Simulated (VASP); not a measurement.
# AlIr (P4mm) in VASP: a series of runs

The runs below take AlIr through single point, with PBEsol.

All numbers are computed with VASP 6.6.1; they aren't measurements. Logs are shortened: lines on timing, memory, paths and dates and some standing lists are left out, and cuts for length are marked.

### 1 The cell of the first run

It takes space group P4mm (No. 99, tetragonal). Conventional cell: a = 2.995 Å, b = 2.995 Å, c = 2.995 Å, α = 90.00°, β = 90.00°, γ = 90.00°. Within 3.2 Å of Al (site symmetry 4mm) lie 8 Ir at 2.43 to 2.78 Å and 6 Al at 2.99 Å. Ir (site symmetry 4mm) has 8 Al at 2.43 to 2.78 Å and 6 Ir at 2.99 Å within 3.2 Å.

### 2 Single point, PBEsol (all Ir atoms moved -0.300 Å, as atom 2 along Cartesian [0 0 1])

File INCAR:

```
SYSTEM = AlIr
ALGO = Normal
EDIFF = 1E-6
ENCUT = 520
GGA = PS
ISIF = 2
ISMEAR = 0
LASPH = .True.
LCHARG = .False.
LREAL = .False.
LWAVE = .False.
NBANDS = 13
NELM = 100
PREC = Accurate
SIGMA = 0.15
```

File KPOINTS:

```
k-points
0
Gamma
  16 16 16
  0 0 0
```

File POSCAR:

```
AlIr
1.0
    2.9945548500      0.0000000000      0.0000000000
    0.0000000000      2.9945548500      0.0000000000
    0.0000000000      0.0000000000      2.9945548500
Al Ir
1 1
Direct
    0.0000000000      0.0000000000      0.0000000000
    0.5000000000      0.5000000000      0.3998181650
```

Potentials or basis: VASP PAW PBE potentials, release 64 (Al, Ir).

Launch:

```sh
> cat potpaw_PBE.64/Al/POTCAR potpaw_PBE.64/Ir/POTCAR > POTCAR
> mpirun -np 1 vasp_std > vasp.out
```

OUTCAR:

```text
SYSTEM = AlIr
   EDIFF = 1E-6
   ENCUT = 520
   GGA = PS
   ISIF = 2
   ISMEAR = 0
   LASPH = .True.
   LREAL = .False.
   NELM = 100
   PREC = Accurate

 ion  position               nearest neighbor table
   1  0.000  0.000  0.000-   2 2.43   2 2.43   2 2.43   2 2.43   2 2.78   2 2.78   2 2.78   2 2.78

   2  0.500  0.500  0.400-   1 2.43   1 2.43   1 2.43   1 2.43   1 2.78   1 2.78   1 2.78   1 2.78

  LATTYP: Found a simple cubic cell.
 ALAT       =     2.9945548500

  Lattice vectors:

 A1 = (   2.9945548500,   0.0000000000,   0.0000000000)
 A2 = (   0.0000000000,   2.9945548500,   0.0000000000)
 A3 = (   0.0000000000,   0.0000000000,   2.9945548500)

Analysis of symmetry for initial positions (statically):
=====================================================================
 Subroutine PRICEL returns:
 Original cell was already a primitive cell.

 Routine SETGRP: Setting up the symmetry group for a
 simple cubic supercell.

 Subroutine GETGRP returns: Found  8 space group operations
 (whereof  8 operations were pure point group operations)
 out of a pool of 48 trial point group operations.

The static configuration has the point symmetry C_4v.

Analysis of symmetry for dynamics (positions and initial velocities):
=====================================================================
 Subroutine PRICEL returns:
 Original cell was already a primitive cell.

 Routine SETGRP: Setting up the symmetry group for a
 simple cubic supercell.

 Subroutine GETGRP returns: Found  8 space group operations
 (whereof  8 operations were pure point group operations)
 out of a pool of 48 trial point group operations.

The dynamic configuration has the point symmetry C_4v.

 Subroutine INISYM returns: Found  8 space group operations
 (whereof  8 operations are pure point group operations),
 and found     1 'primitive' translations

----------------------------------------------------------------------------------------

                                     Primitive cell

  volume of cell :      26.8532

  direct lattice vectors                    reciprocal lattice vectors
     2.994554850  0.000000000  0.000000000     0.333939450  0.000000000  0.000000000
     0.000000000  2.994554850  0.000000000     0.000000000  0.333939450  0.000000000
     0.000000000  0.000000000  2.994554850     0.000000000  0.000000000  0.333939450

  length of vectors
     2.994554850  2.994554850  2.994554850     0.333939450  0.333939450  0.333939450

  position of ions in fractional coordinates (direct lattice)
     0.000000000  0.000000000  0.000000000
     0.500000000  0.500000000  0.399818165

  ion indices of the primitive-cell ions
   primitive index   ion index
                 1           1
                 2           2

----------------------------------------------------------------------------------------

 KPOINTS: k-points

Automatic generation of k-mesh.
 Grid dimensions read from file:
 generate k-points for:   16   16   16

 Generating k-lattice:

  Cartesian coordinates                     Fractional coordinates (reciprocal lattice)
     0.020871216  0.000000000  0.000000000     0.062500000  0.000000000  0.000000000
     0.000000000  0.020871216  0.000000000     0.000000000  0.062500000  0.000000000
     0.000000000  0.000000000  0.020871216     0.000000000  0.000000000  0.062500000

  Length of vectors
     0.020871216  0.020871216  0.020871216

  Shift w.r.t. Gamma in fractional coordinates (k-lattice)
     0.000000000  0.000000000  0.000000000

 Subroutine IBZKPT returns following result:
 ===========================================

 Found    405 irreducible k-points:

 Following reciprocal coordinates:
            Coordinates               Weight
  0.000000  0.000000  0.000000      1.000000
  0.062500  0.000000  0.000000      4.000000
  0.000000  0.000000  0.062500      2.000000
  0.125000  0.000000  0.000000      4.000000
  0.000000  0.000000  0.125000      2.000000
  0.187500  0.000000  0.000000      4.000000
[... 16 lines left out ...]
  0.187500  0.062500  0.000000      8.000000
  0.000000  0.187500  0.062500      8.000000
 [... further k-points ...]
   k-points           NKPTS =    405   k-points in BZ     NKDIM =    405   number of bands    NBANDS=     13
   number of dos      NEDOS =    301   number of ions     NIONS =      2
   total plane-waves  NPLWV =  13824
   dimension x,y,z NGX =    24 NGY =   24 NGZ =   24
   dimension x,y,z NGXF=    48 NGYF=   48 NGZF=   48
   ions per type =               1   1
   NGX,Y,Z   is equivalent  to a cutoff of  13.32, 13.32, 13.32 a.u.
   NGXF,Y,Z  is equivalent  to a cutoff of  26.65, 26.65, 26.65 a.u.
 SYSTEM =  AlIr
   PREC   = accura    normal or accurate (medium, high low for compatibility)
   ISTART =      0    job   : 0-new  1-cont  2-samecut
   ICHARG =      2    charge: 1-file 2-atom 10-const
   ISPIN  =      1    spin polarized calculation?
   LNONCOLLINEAR =      F non collinear calculations
   LSORBIT =      F    spin-orbit coupling
   LASPH  =      T    aspherical Exc in radial PAW
   ENCUT  =  520.0 eV  38.22 Ry    6.18 a.u.   5.57  5.57  5.57*2*pi/ulx,y,z
   NELM   =    100;   NELMIN=  2; NELMDL= -5     # of ELM steps
   EDIFF  = 0.1E-05   stopping-criterion for ELM
   LREAL  =      F    real-space projection
   EDIFFG = 0.1E-04   stopping-criterion for IOM
   NSW    =      0    number of steps for IOM
   IBRION =     -1    ionic relax: 0-MD 1-quasi-New 2-CG
   NFREE  =      0    steps in history (QN), initial steepest desc. (CG)
   ISIF   =      2    stress and relaxation
   ISYM   =      2    0-nonsym 1-usesym 2-fastsym
   POTIM  = 0.5000    time-step for ionic-motion
   TEBEG  =    0.0;   TEEND  =   0.0 temperature during run
   PSTRESS=    0.0 pullay stress
   NELECT =      12.0000    total number of electrons
   NUPDOWN=      -1.0000    fix difference up-down
   EMIN   =  10.00;   EMAX   =-10.00  energy-range for DOS
   EFERMI =   0.00;   METHOD = LEGACY
   ISMEAR =     0;   SIGMA  =   0.15  broadening in eV -4-tet -1-fermi 0-gaus
   EFERMI_NEDOS =   21; number of points for ismear=-14 and -15
   IALGO  =     38    algorithm
   IMIX   =      4    mixing-type and parameters
     AMIX     =   0.40;   BMIX     =  1.00
     AMIX_MAG =   1.60;   BMIX_MAG =  1.00
  volume/ion in A,a.u.               =      13.43        90.61
  Fermi-wavevector in a.u.,A,eV,Ry     =   1.251612  2.365203 21.313962  1.566532
  Thomas-Fermi vector in A             =   2.385551
   LORBIT       =      0    0 simple, 1 ext, 2 COOP (PROOUT), +10 PAW based schemes
   GGA     = PS    functional components
   LHFCALC =     F    Hartree Fock is set to
   AEXX    =    0.0000 exact exchange contribution
   IVDW    =     0    specifies the selected vdW correction
   LEPSILON=     F    determine dielectric tensor
   LRPA    =     F    only Hartree local field effects (RPA)
 non-spin polarized calculation
 Gauss-broadening in eV      SIGMA  =   0.15
  energy-cutoff  :      520.00
  volume of cell :       26.85
 maximum number of plane-waves:       739
 NGX is ok and might be reduce to    24
   NGX = 11   NGY = 11   NGZ = 11

 number of electron      12.0000000 magnetization

 Free energy of the ion-electron system (eV)
  ---------------------------------------------------
  ext. energy  EPLUGINS =         0.00000000
  ---------------------------------------------------
  free energy    TOTEN  =       -15.46442206 eV

  energy without entropy =      -15.45906107  energy(sigma->0) =      -15.46174156

 E-fermi :  10.7074     XC(G=0): -12.7031

 val. band max:       10.7026075946   @ k =   0.0625   0.4375   0.4375
 cond. band min:      10.7229715996   @ k =   0.0625   0.5000   0.3750
 fundamental gap:      0.0203640050
 Fermi energy:        10.7073510707

 k-point     1 :       0.0000    0.0000    0.0000
  band No.  band energies     occupation
      1      -1.5442      2.00000
      2       4.7222      2.00000
      3       4.8344      2.00000
      4       8.7494      2.00000
      5       8.9150      2.00000
      6       8.9150      2.00000
      7      15.1135      0.00000
      8      15.1135      0.00000
      9      15.1785      0.00000
     10      20.5580      0.00000
     11      20.8688      0.00000
     12      22.0378      0.00000
     13      27.8711      0.00000

 k-point     2 :       0.0625    0.0000    0.0000
  band No.  band energies     occupation
      1      -1.4644      2.00000
      2       4.7537      2.00000
      3       4.8630      2.00000
      4       8.6382      2.00000
      5       8.8159      2.00000
      6       8.9303      2.00000
      7      14.5505      0.00000
      8      15.2774      0.00000
      9      15.5138      0.00000
     10      20.3997      0.00000
     11      20.9878      0.00000
     12      22.3923      0.00000
     13      27.8603      0.00000

 k-point     3 :       0.0000    0.0000    0.0625
  band No.  band energies     occupation
      1      -1.4671      2.00000
      2       4.7470      2.00000
      3       4.8674      2.00000
      4       8.7591      2.00000
      5       8.8144      2.00000
      6       8.8144      2.00000
      7      14.7485      0.00000
      8      15.2687      0.00000
      9      15.2687      0.00000
     10      20.6651      0.00000
     11      20.9160      0.00000
     12      22.2618      0.00000
     13      27.7501      0.00000
[... 305 lines left out ...]
 k-point    23 :       0.1875    0.0625    0.0000
  band No.  band energies     occupation
      1      -0.7667      2.00000
      2       4.9782      2.00000
      3       5.0753      2.00000
      4       7.8629      2.00000
      5       8.2164      2.00000
      6       8.9083      2.00000
      7      12.7580      0.00000
      8      15.7987      0.00000
      9      16.9258      0.00000
     10      19.2898      0.00000
     11      21.6002      0.00000
     12      25.0436      0.00000
     13      26.7513      0.00000

 k-point    24 :       0.0000    0.1875    0.0625
  band No.  band energies     occupation
      1      -0.7693      2.00000
      2       4.9492      2.00000
      3       5.1017      2.00000
      4       8.0012      2.00000
      5       8.0809      2.00000
      6       8.9089      2.00000
      7      12.7356      0.00000
      8      16.1116      0.00000
      9      16.5404      0.00000
     10      19.4436      0.00000
     11      21.5102      0.00000
     12      25.0509      0.00000
     13      26.8650      0.00000

 [... further k-points ...]
[... 5 lines left out ...]
  --------------------------------------------------------------------------------------
  -------------------------------------------------------------------------------------
  Total        1.4841042      1.4841042      0.5421701      0.0000000      0.0000000      0.0000000
  in kB       88.5478768     88.5478768     32.3481408      0.0000000      0.0000000      0.0000000
  external PRESSURE =      69.8146315 kB  Pullay stress =       0.0000000 kB

 VOLUME and BASIS-vectors are now :
 -----------------------------------------------------------------------------
  energy-cutoff  :      520.00
  volume of cell :       26.85
      direct lattice vectors                 reciprocal lattice vectors
     2.994554850  0.000000000  0.000000000     0.333939450  0.000000000  0.000000000
     0.000000000  2.994554850  0.000000000     0.000000000  0.333939450  0.000000000
     0.000000000  0.000000000  2.994554850     0.000000000  0.000000000  0.333939450

 POSITION                                       TOTAL-FORCE (eV/Angst)
 -----------------------------------------------------------------------------------
      0.00000      0.00000      0.00000         0.000000      0.000000     -2.258556
      1.49728      1.49728      1.19728         0.000000     -0.000000      2.258556
 -----------------------------------------------------------------------------------
    total drift:                                0.000000     -0.000000      0.000439

  FREE ENERGIE OF THE ION-ELECTRON SYSTEM (eV)
  ---------------------------------------------------
  free  energy   TOTEN  =       -15.4644220578 eV

  energy  without entropy=      -15.4590610654  energy(sigma->0) =      -15.46174156
```

Run time: 65 s. Hardware: 1 thread of Intel Xeon Platinum 8488C (Sapphire Rapids), shared host; peak memory 0.26 GiB.

Results:

```
Free energy            : -15.4644 eV
Pressure               : 7.0 GPa
Largest force          : 2.259 eV/Å
Band gap on the k mesh : zero (band 6 reaches 11.98 eV, above the bottom of band 7 at 10.40 eV)
```

Forces in eV/Å, atoms in the order of the input:
```
Al   0.000  0.000 -2.259
Ir   0.000  0.000  2.259
```

Stress tensor (GPa, compression positive):
```
8.85 0.00 0.00
0.00 8.85 0.00
0.00 0.00 3.23
```

Caveat: the cell differs from its parent crystal (all Ir atoms moved -0.300 Å, as atom 2 along Cartesian [0 0 1]); the PAW data sets were made with another functional, which shifts forces and pressure a little; spin-orbit coupling is left out, which moves the levels of the heavy elements.

### 3 Single point, PBEsol (all Ir atoms moved +0.225 Å, as atom 2 along Cartesian [0 0 1])

File INCAR:

```
SYSTEM = AlIr
PREC = Accurate
ENCUT = 520
EDIFF = 1E-7
ISMEAR = 0
SIGMA = 0.15
LREAL = .FALSE.
LASPH = .TRUE.
NELM = 80
ALGO = Normal
ISIF = 2
LWAVE = .FALSE.
LCHARG = .FALSE.
GGA = PS
NBANDS = 13
```

File KPOINTS:

```
Automatic mesh
0
G
  16 16 16
  0 0 0
```

Edit POSCAR of step 2 so:

```diff
@@ -9,2 +9,2 @@
     0.0000000000      0.0000000000      0.0000000000
-    0.5000000000      0.5000000000      0.3998181650
+    0.5000000000      0.5000000000      0.5751363763
```

Potentials or basis: VASP PAW PBE potentials, release 64 (Al, Ir).

Launch:

```sh
> cat potpaw_PBE.64/Al/POTCAR potpaw_PBE.64/Ir/POTCAR > POTCAR
> mpirun -np 1 vasp_std > vasp.out
```

OUTCAR:

```text
SYSTEM = AlIr
   PREC = Accurate
   ENCUT = 520
   EDIFF = 1E-7
   ISMEAR = 0
   LREAL = .FALSE.
   LASPH = .TRUE.
   NELM = 80
   ISIF = 2
   GGA = PS

 ion  position               nearest neighbor table
   1  0.000  0.000  0.000-   2 2.47   2 2.47   2 2.47   2 2.47   2 2.73   2 2.73   2 2.73   2 2.73

   2  0.500  0.500  0.575-   1 2.47   1 2.47   1 2.47   1 2.47   1 2.73   1 2.73   1 2.73   1 2.73

  LATTYP: Found a simple cubic cell.
 ALAT       =     2.9945548500

  Lattice vectors:

 A1 = (   2.9945548500,   0.0000000000,   0.0000000000)
 A2 = (   0.0000000000,   2.9945548500,   0.0000000000)
[... 563 lines left out ...]
     10      19.4014      0.00000
     11      21.6058      0.00000
     12      25.1163      0.00000
     13      26.8506      0.00000

 [... further k-points ...]
[... 5 lines left out ...]
  --------------------------------------------------------------------------------------
  -------------------------------------------------------------------------------------
  Total        0.7640259      0.7640259      0.2519602      0.0000000     -0.0000000      0.0000000
  in kB       45.5849869     45.5849869     15.0330006      0.0000000     -0.0000000      0.0000000
  external PRESSURE =      35.4009915 kB  Pullay stress =       0.0000000 kB

 VOLUME and BASIS-vectors are now :
 -----------------------------------------------------------------------------
  energy-cutoff  :      520.00
  volume of cell :       26.85
      direct lattice vectors                 reciprocal lattice vectors
     2.994554850  0.000000000  0.000000000     0.333939450  0.000000000  0.000000000
     0.000000000  2.994554850  0.000000000     0.000000000  0.333939450  0.000000000
     0.000000000  0.000000000  2.994554850     0.000000000  0.000000000  0.333939450

 POSITION                                       TOTAL-FORCE (eV/Angst)
 -----------------------------------------------------------------------------------
      0.00000      0.00000      0.00000        -0.000000     -0.000000      1.682359
      1.49728      1.49728      1.72228         0.000000      0.000000     -1.682359
 -----------------------------------------------------------------------------------
    total drift:                                0.000000     -0.000000     -0.000193

  FREE ENERGIE OF THE ION-ELECTRON SYSTEM (eV)
  ---------------------------------------------------
  free  energy   TOTEN  =       -15.6121577810 eV

  energy  without entropy=      -15.6071424611  energy(sigma->0) =      -15.60965012
```

It took 77 s on 1 thread of Intel Xeon Platinum 8488C (Sapphire Rapids), shared host; peak memory 0.27 GiB.

What came out:

```yaml
Free_energy: -15.6122 eV
Pressure: 3.5 GPa
Largest_force: 1.682 eV/Å
Band_gap_on_the_k_mesh: zero (band 6 reaches 12.03 eV, above the bottom of band 7 at 10.44 eV)
```

Forces in eV/Å, atoms in the order of the input:
```
Al   0.000  0.000  1.682
Ir   0.000  0.000 -1.682
```

Caveat: the cell differs from its parent crystal (all Ir atoms moved +0.225 Å, as atom 2 along Cartesian [0 0 1]); the PAW data sets were made with another functional, which shifts forces and pressure a little; spin-orbit coupling is left out, which moves the levels of the heavy elements.

### 4 Single point, PBEsol (all Ir atoms moved -0.150 Å, as atom 2 along Cartesian [0 0 1])

File INCAR:

```
PREC = Accurate ; ENCUT = 520
EDIFF = 1E-6 ; ISMEAR = 0
SIGMA = 0.15 ; LREAL = False
LASPH = True ; NELM = 100
ALGO = Normal ; ISIF = 2
LWAVE = False ; LCHARG = True
GGA = PS ; LELF = True
LVHAR = True ; NBANDS = 13
```

File KPOINTS:

```
regular mesh
0
Gamma
  16 16 16
```

Edit POSCAR of step 3 so:

```diff
@@ -9,2 +9,2 @@
     0.0000000000      0.0000000000      0.0000000000
-    0.5000000000      0.5000000000      0.5751363763
+    0.5000000000      0.5000000000      0.4499090825
```

Launch:

```sh
> cat potpaw_PBE.64/Al/POTCAR potpaw_PBE.64/Ir/POTCAR > POTCAR
> mpirun -np 1 vasp_std > vasp.out
```

It took 67 s on 1 thread of Intel Xeon Platinum 8488C (Sapphire Rapids), shared host; peak memory 0.26 GiB.

Results (log left out):

```
Free energy            : -15.7170 eV
Pressure               : 1.1 GPa
Largest force          : 1.114 eV/Å
Band gap on the k mesh : zero (band 6 reaches 12.06 eV, above the bottom of band 7 at 10.46 eV)
```

Forces on the atoms (eV/Å):
```
Al   0.000  0.000 -1.114
Ir   0.000  0.000  1.114
```

Stress tensor (GPa, compression positive):
```
1.53 0.00 0.00
0.00 1.53 0.00
0.00 0.00 0.20
```

Levels at points of the mesh, in eV from the Fermi level:
```csv
k point,band 4,band 5,band 6,band 7,band 8,band 9
"(0.00, 0.00, 0.00)",-1.84,-1.80,-1.80,4.30,4.30,4.31
"(0.50, 0.00, 0.00)",-3.78,-3.71,-1.53,0.21,5.96,9.20
"(0.00, 0.00, 0.50)",-3.72,-3.72,-1.56,0.26,6.03,9.08
"(0.50, 0.50, 0.00)",-3.55,-2.95,-2.95,-0.28,2.16,5.01
"(0.00, 0.50, 0.50)",-3.28,-3.26,-3.18,-0.27,2.22,5.09
"(0.50, 0.50, 0.50)",-0.17,-0.16,1.04,1.95,1.95,2.03
```

Caveat: the cell differs from its parent crystal (all Ir atoms moved -0.150 Å, as atom 2 along Cartesian [0 0 1]); the PAW data sets were made with another functional, which shifts forces and pressure a little; spin-orbit coupling is left out, which moves the levels of the heavy elements.
